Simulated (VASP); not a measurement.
# CsO2 (I4/mmm) in VASP: single point with PBEsol

Aim: the single point of CsO2 with PBEsol.

All numbers are computed with VASP 6.6.1; they aren't measurements. Logs are shortened: lines on timing, memory, paths and dates and some standing lists are left out, and cuts for length are marked.

**1. The cell of the first run**

It takes space group I4/mmm (No. 139, tetragonal). The conventional cell has a = 4.295 Å, b = 4.295 Å, c = 7.081 Å, α = 90.00°, β = 90.00°, γ = 90.00°. Within 3.8 Å of Cs (site symmetry 4/mmm) lie 10 O at 2.88 to 3.11 Å. Within 1.8 Å of O (site symmetry 4mm) lie 1 O at 1.33 Å.

**2. Single point, PBEsol (21.77 Å³/atom)**

The input, INCAR:

```
PREC = Accurate
ENCUT = 1340
EDIFF = 1E-6
ISMEAR = 0
SIGMA = 0.05
LREAL = F
LASPH = T
NELM = 120
ALGO = Normal
ISIF = 2
LWAVE = F
LCHARG = T
GGA = PS
LELF = T
LVHAR = T
NBANDS = 18
GGA_COMPAT = F
```

The input, KPOINTS:

```
regular mesh
0
Gamma
  10 10 10
```

The input, POSCAR:

```
CsO2
1.0
   -2.1474113155      2.1474113155      3.5407225241
    2.1474113155     -2.1474113155      3.5407225241
    2.1474113155      2.1474113155     -3.5407225241
Cs O
1 2
Direct
    0.0000000000      0.0000000000      0.0000000000
    0.4064096270      0.4064096270      0.0000000000
    0.5935903730      0.5935903730      0.0000000000
```

Potentials or basis: VASP PAW PBE potentials, release 64 (Cs_sv, O_h).

Run with:

```
$ cat potpaw_PBE.64/Cs_sv/POTCAR potpaw_PBE.64/O_h/POTCAR > POTCAR
$ mpirun -np 1 vasp_std > vasp.out
```

OUTCAR:

```text
PREC = Accurate
   ENCUT = 1340
   EDIFF = 1E-6
   ISMEAR = 0
   LREAL = F
   LASPH = T
   NELM = 120
   ISIF = 2
   GGA = PS

 ion  position               nearest neighbor table
   1  0.000  0.000  0.000-
   2  0.406  0.406  0.000-   3 1.33
   3  0.594  0.594  0.000-   2 1.33

  LATTYP: Found a body centered tetragonal cell.
 ALAT       =     4.2948226310
 C/A-ratio  =     1.6488329453

  Lattice vectors:

 A1 = (  -2.1474113155,   2.1474113155,   3.5407225241)
 A2 = (   2.1474113155,  -2.1474113155,   3.5407225241)
 A3 = (   2.1474113155,   2.1474113155,  -3.5407225241)

Analysis of symmetry for initial positions (statically):
=====================================================================
 Subroutine PRICEL returns:
 Original cell was already a primitive cell.

 Routine SETGRP: Setting up the symmetry group for a
 body centered tetragonal supercell.

 Subroutine GETGRP returns: Found 16 space group operations
 (whereof 16 operations were pure point group operations)
 out of a pool of 16 trial point group operations.

The static configuration has the point symmetry D_4h.

Analysis of symmetry for dynamics (positions and initial velocities):
=====================================================================
 Subroutine PRICEL returns:
 Original cell was already a primitive cell.

 Routine SETGRP: Setting up the symmetry group for a
 body centered tetragonal supercell.

 Subroutine GETGRP returns: Found 16 space group operations
 (whereof 16 operations were pure point group operations)
 out of a pool of 16 trial point group operations.

The dynamic configuration has the point symmetry D_4h.

 Subroutine INISYM returns: Found 16 space group operations
 (whereof 16 operations are pure point group operations),
 and found     1 'primitive' translations

----------------------------------------------------------------------------------------

                                     Primitive cell

  volume of cell :      65.3104

  direct lattice vectors                    reciprocal lattice vectors
    -2.147411315  2.147411315  3.540722524     0.000000000  0.232838486  0.141214116
     2.147411315 -2.147411315  3.540722524     0.232838486  0.000000000  0.141214116
     2.147411315  2.147411315 -3.540722524     0.232838486  0.232838486  0.000000000

  length of vectors
[... 77 lines left out ...]
   ICHARG =      2    charge: 1-file 2-atom 10-const
   ISPIN  =      1    spin polarized calculation?
   LNONCOLLINEAR =      F non collinear calculations
   LSORBIT =      F    spin-orbit coupling
   LASPH  =      T    aspherical Exc in radial PAW
   ENCUT  = 1340.0 eV  98.49 Ry    9.92 a.u.  13.92 13.92 13.92*2*pi/ulx,y,z
   NELM   =    120;   NELMIN=  2; NELMDL= -5     # of ELM steps
   EDIFF  = 0.1E-05   stopping-criterion for ELM
   LREAL  =      F    real-space projection
   EDIFFG = 0.1E-04   stopping-criterion for IOM
   NSW    =      0    number of steps for IOM
   IBRION =     -1    ionic relax: 0-MD 1-quasi-New 2-CG
   NFREE  =      0    steps in history (QN), initial steepest desc. (CG)
   ISIF   =      2    stress and relaxation
   ISYM   =      2    0-nonsym 1-usesym 2-fastsym
   POTIM  = 0.5000    time-step for ionic-motion
   TEBEG  =    0.0;   TEEND  =   0.0 temperature during run
   PSTRESS=    0.0 pullay stress
   NELECT =      21.0000    total number of electrons
   NUPDOWN=      -1.0000    fix difference up-down
   EMIN   =  10.00;   EMAX   =-10.00  energy-range for DOS
   EFERMI =   0.00;   METHOD = LEGACY
   ISMEAR =     0;   SIGMA  =   0.05  broadening in eV -4-tet -1-fermi 0-gaus
   EFERMI_NEDOS =   21; number of points for ismear=-14 and -15
   IALGO  =     38    algorithm
   IMIX   =      4    mixing-type and parameters
     AMIX     =   0.40;   BMIX     =  1.00
     AMIX_MAG =   1.60;   BMIX_MAG =  1.00
  volume/ion in A,a.u.               =      21.77       146.91
  Fermi-wavevector in a.u.,A,eV,Ry     =   1.121555  2.119431 17.114565  1.257885
  Thomas-Fermi vector in A             =   2.258209
   LORBIT       =      0    0 simple, 1 ext, 2 COOP (PROOUT), +10 PAW based schemes
   GGA     = PS    functional components
   LHFCALC =     F    Hartree Fock is set to
   AEXX    =    0.0000 exact exchange contribution
   IVDW    =     0    specifies the selected vdW correction
   LEPSILON=     F    determine dielectric tensor
   LRPA    =     F    only Hartree local field effects (RPA)
 non-spin polarized calculation
 Gauss-broadening in eV      SIGMA  =   0.05
  energy-cutoff  :     1340.00
  volume of cell :       65.31
 maximum number of plane-waves:      7313
   NGX = 27   NGY = 27   NGZ = 27

 number of electron      21.0000000 magnetization

 Free energy of the ion-electron system (eV)
  ---------------------------------------------------
  ext. energy  EPLUGINS =         0.00000000
  ---------------------------------------------------
  free energy    TOTEN  =       -13.92506105 eV

  energy without entropy =      -13.91273127  energy(sigma->0) =      -13.91889616

 E-fermi :   1.1257     XC(G=0):  -8.8056

 val. band max:        1.1250982605   @ k =  -0.3000  -0.3000   0.2000
 cond. band min:       1.1295701543   @ k =  -0.2000   0.4000   0.1000
 fundamental gap:      0.0044718938
 Fermi energy:         1.1256684167

 k-point     1 :       0.0000    0.0000    0.0000
  band No.  band energies     occupation
      1     -22.3908      2.00000
      2     -19.1877      2.00000
      3     -12.7718      2.00000
      4      -6.1473      2.00000
      5      -6.1473      2.00000
      6      -5.8175      2.00000
[... 481 lines left out ...]
      5      -6.7333      2.00000
      6      -6.3892      2.00000
[... 10 lines left out ...]
     17      10.8505      0.00000
     18      12.0422      0.00000

 [... further k-points ...]
[... 5 lines left out ...]
  --------------------------------------------------------------------------------------
  -------------------------------------------------------------------------------------
  Total        0.1686391      0.1686391      0.2932910      0.0000000     -0.0000000      0.0000000
  in kB        4.1370091      4.1370091      7.1949363      0.0000000     -0.0000000      0.0000000
  external PRESSURE =       5.1563181 kB  Pullay stress =       0.0000000 kB

 VOLUME and BASIS-vectors are now :
 -----------------------------------------------------------------------------
  energy-cutoff  :     1340.00
  volume of cell :       65.31
      direct lattice vectors                 reciprocal lattice vectors
    -2.147411315  2.147411315  3.540722524     0.000000000  0.232838486  0.141214116
     2.147411315 -2.147411315  3.540722524     0.232838486  0.000000000  0.141214116
     2.147411315  2.147411315 -3.540722524     0.232838486  0.232838486  0.000000000

 POSITION                                       TOTAL-FORCE (eV/Angst)
 -----------------------------------------------------------------------------------
      0.00000      0.00000      0.00000         0.000000      0.000000      0.000000
      0.00000      0.00000      2.87797         0.000000      0.000000     -0.073023
      0.00000      0.00000      4.20348        -0.000000     -0.000000      0.073023
 -----------------------------------------------------------------------------------
    total drift:                               -0.000000      0.000000     -0.000000

  FREE ENERGIE OF THE ION-ELECTRON SYSTEM (eV)
  ---------------------------------------------------
  free  energy   TOTEN  =       -13.9250610455 eV

  energy  without entropy=      -13.9127312696  energy(sigma->0) =      -13.91889616
```

stdout:

```text
POSCAR found type information on POSCAR CsO
 POSCAR found :  2 types and       3 ions
 scaLAPACK will be used
 -----------------------------------------------------------------------------
|                                                                             |
|                                                                             |
|     You enforced a specific xc type in the INCAR file but a different       |
|     I HOPE YOU KNOW WHAT YOU ARE DOING!                                     |
|                                                                             |
 -----------------------------------------------------------------------------

 LDA part: xc-table for (Slater+PW92), standard interpolation
 POSCAR, INCAR and KPOINTS ok, starting setup
 FFT: planning ... GRIDC
 FFT: planning ... GRID_SOFT
 FFT: planning ... GRID
 WAVECAR not read
 entering main loop
```

Wall time 11 min (1 thread of AMD EPYC 7R13 (Zen 3), shared host); peak memory 0.68 GiB.

What came out:

| Property | Result |
| --- | --- |
| Free energy | -13.9251 eV |
| Pressure | 0.5 GPa |
| Largest force | 0.073 eV/Å |
| Band gap on the k mesh | zero (an odd number of electrons rules out a gap without spin polarisation) |

Forces in eV/Å, atoms in the order of the input:
```
Cs   0.000  0.000  0.000
O    0.000  0.000 -0.073
O    0.000  0.000  0.073
```

Caveat: the PAW data sets were made with another functional, which shifts forces and pressure a little; spin-orbit coupling is left out, which moves the levels of the heavy elements; an odd number of electrons without spin polarisation forces a metal; a magnetic or distorted state may lie lower.
